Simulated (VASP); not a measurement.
A run of VASP 6.6.1 is set up as follows.

The input INCAR:

```
SYSTEM = KLuS2
PREC = Accurate
ENCUT = 520
EDIFF = 1E-6
ISMEAR = 0
SIGMA = 0.1
LREAL = .False.
LASPH = .True.
NELM = 80
ALGO = Normal
ISIF = 2
LWAVE = .False.
LCHARG = .True.
GGA = PE
LELF = .True.
LVHAR = .True.
NBANDS = 31
```

File KPOINTS:

```
regular mesh
0
Gamma
  4 4 2
  0 0 0
```

Contents of POSCAR:

```
KLuS2
1.0
    3.9116635000      0.0000000000      0.0000000000
   -1.9558317500      3.3875999700      0.0000000000
   -1.9558317500      1.1291999900      7.2213970000
Lu K S
1 1 2
Direct
    0.5068201539      0.4971671962      0.5016829846
   -0.0204272280      0.0002791507      0.0012100152
    0.2272758014      0.7854118517      0.6970978053
    0.7604146659      0.2297080669      0.2922413766
```

Potentials or basis: VASP PAW PBE potentials, release 64 (Lu, K_sv, S).

Run with:

```sh
$ cat potpaw_PBE.64/Lu/POTCAR potpaw_PBE.64/K_sv/POTCAR potpaw_PBE.64/S/POTCAR > POTCAR
$ mpirun -np 1 vasp_std > vasp.out
```

(1) Predict the largest force.

(2) Estimate the pressure.

## Answers

(1) 0.639 eV/Å.

(2) 3.0 GPa.

Caveat: the k mesh is coarse (spacing up to 0.47 Å⁻¹), so the values aren't converged.

The PBE single point behind this (4 atoms in its input) took 86 s on one MPI rank of Intel Xeon Platinum 8488C (Sapphire Rapids). The host was shared, so the time is rough.
